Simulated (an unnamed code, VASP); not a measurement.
# Cross-check of TaN between VASP and the unnamed code, part 2 of 2

Aim: how closely do two programs agree when they are given the same cell, functional and k mesh? Of the first pair: The structure shown is the end of the unnamed-code relaxation below.

VASP 6.6.1 and the unnamed code.

So far. Step 3 (VASP: single point, LDA, pair 1): The run ends at a pressure of -8.13 GPa.

## (7) VASP: single point, LDA, pair 2

Level of this step: LDA; plane waves and PAW (N, Ta_pv) (VASP).

The same cell, functional (in two slightly different forms), mesh and smearing now go to VASP, with its own data sets.

Contents of INCAR:

```
SYSTEM = TaN
PREC = Accurate
ENCUT = 600
EDIFF = 1E-06
NELM = 120
ISMEAR = 1
SIGMA = 0.2
LREAL = .FALSE.
ALGO = Normal
GGA = PW92
NBANDS = 14
LASPH = .TRUE.
LORBIT = 11
LWAVE = .FALSE.
LCHARG = .FALSE.
ISIF = 2
GGA_COMPAT = .FALSE.
KPAR = 2
```

Contents of POSCAR:

```
TaN
1.0
    0.1099436402      2.2185375229      2.2185375229
    2.2185375229      0.1099436402      2.2185375229
    2.2185375229      2.2185375229      0.1099436402
N Ta
1 1
Direct
    0.0000000000      0.0000000000      0.0000000000
    0.5000000000      0.5000000000      0.5000000000
```

Contents of KPOINTS:

```
Automatic mesh
0
Gamma
16 16 16
0 0 0
```

Potentials, in the order of the species: N and Ta_pv (LDA family, release 64).

Launch:

```sh
> mpirun -np 2 vasp_std
```

Numbers of over 12 decimals in the logs are rounded to 6 here.

Log:

```text
[banner, memory and clock lines left out]
running    2 mpi-ranks, on    1 nodes
[...]
[... a notice as in an earlier step ...]

 LDA part: xc-table for (Slater(with rela. corr.)+PW92), standard interpolation
 POSCAR, INCAR and KPOINTS ok, starting setup
[...]
entering main loop
       N       E                     dE             d eps       ncg     rms          rms(c)
DAV:   1     0.940984969145E+02    0.94098E+02   -0.97852E+03 11684   0.136E+03
DAV:   2    -0.241352240865E+02   -0.11823E+03   -0.11136E+03 14310   0.330E+02
DAV:   3    -0.271415217775E+02   -0.30063E+01   -0.29642E+01 13276   0.473E+01
DAV:   4    -0.271563747187E+02   -0.14853E-01   -0.14846E-01 13930   0.346E+00
[...]
DAV:  10    -0.241134114902E+02    0.16103E-03   -0.44029E-04 15588   0.265E-01    0.735E-02
DAV:  11    -0.241133959663E+02    0.15524E-04   -0.35986E-05 12522   0.680E-02    0.133E-02
DAV:  12    -0.241133959211E+02    0.45284E-07   -0.19994E-06 14802   0.141E-02
   1 F= -.24113396E+02 E0= -.24113278E+02  d E =-.355105E-03
```

OUTCAR, selected parts (step 7):

```text
  Total        1.0569989      1.0569989      1.0569989     -0.4066553     -0.4066553     -0.4066553
  in kB       83.7669065     83.7669065     83.7669065    -32.2273363    -32.2273363    -32.2273363
  external PRESSURE =      83.7669065 kB  Pullay stress =       0.0000000 kB

 POSITION                                       TOTAL-FORCE (eV/Angst)
 -----------------------------------------------------------------------------------
      0.00000      0.00000      0.00000        -0.000000     -0.000000      0.000000
      2.27351      2.27351      2.27351         0.000000      0.000000     -0.000000
 -----------------------------------------------------------------------------------
    total drift:                                0.000000      0.000000      0.000000

  FREE ENERGIE OF THE ION-ELECTRON SYSTEM (eV)
  ---------------------------------------------------
  free  energy   TOTEN  =       -24.1133959211 eV

  energy  without entropy=      -24.1130408156  energy(sigma->0) =      -24.11327755

[... 1 part as in an earlier step ...]

[... 2 further parts left out ...]
[key lines of the parts left out:]
E-fermi :   9.9186
```

The run ends at a pressure of 8.38 GPa.

## (8) Differences

What differs besides the data sets and the points named for the pairs above, as far as they apply: the data sets hold 18 valence electrons in the unnamed code (on its PAW soft_1 files) and 16 in VASP. Total energies have different zeros and are not compared.

Compared:

```
      quantity  unnamed  VASP  difference
pressure (GPa)    6.45  8.38       -1.93
```

## (9) VASP: zone-centre phonons, LDA

Second derivatives magnify differences that forces hide, and they need a tight electronic threshold. The cell compared in this pair holds 19.32 Å³, against 20.22 Å³ for the pair before.

INCAR, as its differences from that of step 7:

```diff
@@ -3,3 +3,3 @@
 ENCUT = 600
-EDIFF = 1E-06
+EDIFF = 1E-08
 NELM = 120
@@ -16,2 +16,3 @@
 ISIF = 2
+IBRION = 8
 GGA_COMPAT = .FALSE.
```

Contents of POSCAR:

```
TaN
1.0
    0.0000000000      2.0868558014      2.2184783862
    2.0868558014      0.0000000000      2.2184783862
    2.0868558014      2.0868558014      0.0000000000
N Ta
1 1
Direct
    0.0000000000      0.0000000000      0.0000000000
    0.5000000000      0.5000000000      0.5000000000
```

KPOINTS is that of step 7.

Launch:

```sh
> mpirun -np 2 vasp_std
```

Log:

```text
[... set-up lines as in an earlier step ...]
 entering main loop
       N       E                     dE             d eps       ncg     rms          rms(c)
DAV:   1     0.955823705982E+02    0.95582E+02   -0.98388E+03  9780   0.136E+03
DAV:   2    -0.239871788053E+02   -0.11957E+03   -0.11305E+03 11904   0.335E+02
DAV:   3    -0.269887738480E+02   -0.30016E+01   -0.29732E+01 11110   0.478E+01
DAV:   4    -0.270021483134E+02   -0.13374E-01   -0.13366E-01 11866   0.341E+00
[...]
DAV:  12    -0.239192328943E+02    0.69679E-06   -0.42426E-06 12178   0.197E-02    0.200E-03
DAV:  13    -0.239192328906E+02    0.37287E-08   -0.18944E-07 11254   0.371E-03    0.776E-04
DAV:  14    -0.239192328905E+02    0.10209E-09   -0.47844E-09  7634   0.941E-04
   1 F= -.23919233E+02 E0= -.23919535E+02  d E =0.907553E-03
 Linear response reoptimize wavefunctions to high precision
DAV:   1    -0.239192328903E+02    0.18736E-09   -0.40506E-10  7364   0.283E-04
DAV:   2    -0.239192328903E+02   -0.97771E-11   -0.53172E-11  6326   0.760E-05
 Linear response DOF=           4
 Linear response progress:
[...]
RMM:  11    -0.158393021941E+00   -0.28458E-06   -0.92635E-08 32839   0.114E-04    0.649E-06
RMM:  12    -0.158392912958E+00    0.10898E-06   -0.22089E-09 32929   0.572E-05    0.185E-06
RMM:  13    -0.158392918484E+00   -0.55259E-08    0.42635E-09 33344   0.283E-05    0.206E-06
 first order change of Fermi-energy   0.18597E-03
 force on displaced ion       2 direction 1 : -16.848   0.000   0.000
 Linear response progress:
  Degree of freedom:   4/  4
       N       E                     dE             d eps       ncg     rms          rms(c)
RMM:   1    -0.133883317522E+00   -0.13388E+00    0.11256E+01 10467   0.232E+01
RMM:   2    -0.161904248071E+00   -0.28021E-01   -0.26151E-02 15285   0.142E+00    0.869E-02
RMM:   3    -0.161497480755E+00    0.40677E-03   -0.19094E-03 17669   0.286E-01    0.412E-02
RMM:   4    -0.161192665183E+00    0.30482E-03   -0.11127E-04 19252   0.652E-02    0.179E-02
[...]
RMM:  10    -0.161030897042E+00   -0.32661E-06    0.92820E-08 18019   0.150E-04    0.570E-06
RMM:  11    -0.161030920053E+00   -0.23011E-07    0.49249E-08 21045   0.533E-05    0.235E-06
RMM:  12    -0.161030926220E+00   -0.61670E-08    0.20158E-08 19628   0.241E-05    0.511E-07
 first order change of Fermi-energy   0.52368E-03
 force on displaced ion       2 direction 3 :   0.000   0.000  -5.872
 Linear response finished
```

Parts of OUTCAR (step 9):

```text
  Total        5.8062334      5.8062334      0.2207590      0.0000000      0.0000000      0.0000000
  in kB      481.4320434    481.4320434     18.3045425      0.0000000      0.0000000      0.0000000
  external PRESSURE =     327.0562098 kB  Pullay stress =       0.0000000 kB

 POSITION                                       TOTAL-FORCE (eV/Angst)
 -----------------------------------------------------------------------------------
      0.00000      0.00000      0.00000        -0.000000      0.000000      0.000000
      2.08686      2.08686      2.21848         0.000000     -0.000000      0.000000
 -----------------------------------------------------------------------------------
    total drift:                                0.000000     -0.000000     -0.000000

[... 2 further parts left out ...]
```

## (10) the unnamed code: zone-centre phonons, LDA

The same cell, functional (in two slightly different forms), mesh and smearing now go to the unnamed code, which takes its cutoff from its data sets.

The cell is taken from a series of runs on this material, whose earlier steps may have relaxed, scaled, displaced or heated it; both programs get it as it stands.

Contents of input.yaml:

```yaml
crystal:
  lattice:
    - [0.0, 2.0868558014, 2.2184783862]
    - [2.0868558014, 0.0, 2.2184783862]
    - [2.0868558014, 2.0868558014, 0.0]
  atoms:
    - { symbol: "N", position: [0.0, 0.0, 0.0] }
    - { symbol: Ta, position: [0.5, 0.5, 0.5] }
kpoints:
  mp_grid: { grid: [16, 16, 16] }
hamiltonian:
  xc: lda
  pseudopotentials: { kind: paw, paw: { folder: soft_1 }, xc_functional: pbe }
scf:
  occupations: { method: methfessel_paxton, width: 0.2 }
output:
  eigenvalues: true
phonons:
  method: dfpt
```

Launch:

```sh
> dft run input.yaml --threads 4 --pin off --max-ram 10240MiB --backend cpu --events-out ev --progress --plain --runs-dir out
```

Log:

```text
zone centre: on kpoints.mp_grid the ground state, and the responses unless they are solved on pairs of k-points, stand on 621 of the mesh's 4096 k-points, reduced under 8 symmetry operations, with k and −k counted as one. Each operation leaves every solved displacement unchanged or reverses it
[...]
Crystal: 2 atoms, lattice volume = 19.323 Å³
[...]
k mesh reduced under 8 symmetry operations, with k and −k counted as one. Each operation leaves every solved displacement unchanged or reverses it
  ASR residual: 5.275e-5 → 0.000e0 eV/Å²; symmetrization residual: 1.500e-6 eV/Å²
  ASR residual per site (eV/Å²): 5.28e-5 3.60e-5
  Γ frequencies (cm⁻¹): 0.00 0.00 0.00 349.87 590.33 590.33
  non-analytic LO–TO correction: not included (Born effective charges unavailable; polar crystals: no LO–TO splitting at Γ)
[key lines of the parts left out:]
SCF converged after 8 iterations
Free energy (F): -10059.253984 eV
Fermi energy:    23.474033 eV
```

Elapsed: 19 s, on 4 threads of Arm Neoverse V1, shared host; peak memory 0.76 GiB.

## (11) Side by side

What differs besides the data sets and the points named for the pairs above, as far as they apply: the data sets hold 18 valence electrons in the unnamed code (on its PAW soft_1 files) and 16 in VASP. Total energies have different zeros and are not compared.

The two programs side by side:

```
                  quantity  unnamed  VASP  difference
     optical mode 1 (cm⁻¹)   349.9  350.5     -0.18 %
optical mode 2 to 3 (cm⁻¹)   590.3  593.8     -0.58 %
```

Modes are paired by rising frequency, not by their patterns, so a pair may set unlike modes beside each other; they are those without the splitting of longitudinal modes.

## (12) Outcome

| Property | Result |
| --- | --- |
| difference in pressure (single point, LDA, pair 1) | -1.6 GPa |
| difference in pressure (single point, LDA, pair 2) | -1.9 GPa |
| r.m.s. difference of the optical zone-centre modes, each program's sorted by frequency (zone-centre phonons, LDA) | 2.8 cm⁻¹ |
| difference in optical mode 2 to 3 (zone-centre phonons, LDA) | -0.6 % |

The difference in pressure is -1.9 GPa (single point, LDA, pair 2), beyond the 1 GPa picked in this series as the mark of a large difference. The data sets hold unlike numbers of valence electrons (18 in the unnamed code and 16 in VASP), so part of the differences may come from the potentials. Single point, LDA, pair 1, VASP with the data sets N and Ta_sv_GW: the difference in pressure goes from -1.6 to -0.83 GPa. What causes the difference of the single point, LDA, pair 2 pair stays open here. Among the rows given in per cent, the largest difference of the zone-centre phonons, LDA pair is in optical mode 2 to 3, -0.6 %. 1 further pair of this series is not shown here. Such differences can come from data sets, numerical settings and the points named under the comparisons, not from the functional's error against experiment.

[Lines on the potential files, build, host, timing and source positions are cut from VASP's logs without a mark.]

[Logs are printed without paths, hosts, clocks, repeated set-up lines and the standing remarks that a program may print on its own settings, such as how far it seeks lower states.]

[Hosts, paths, dates, database ids (printed as entryN), source tags and the programs' standing remarks are cut or masked in the printed files.]

[VASP runs that did not converge can be left out without a line of their own.]
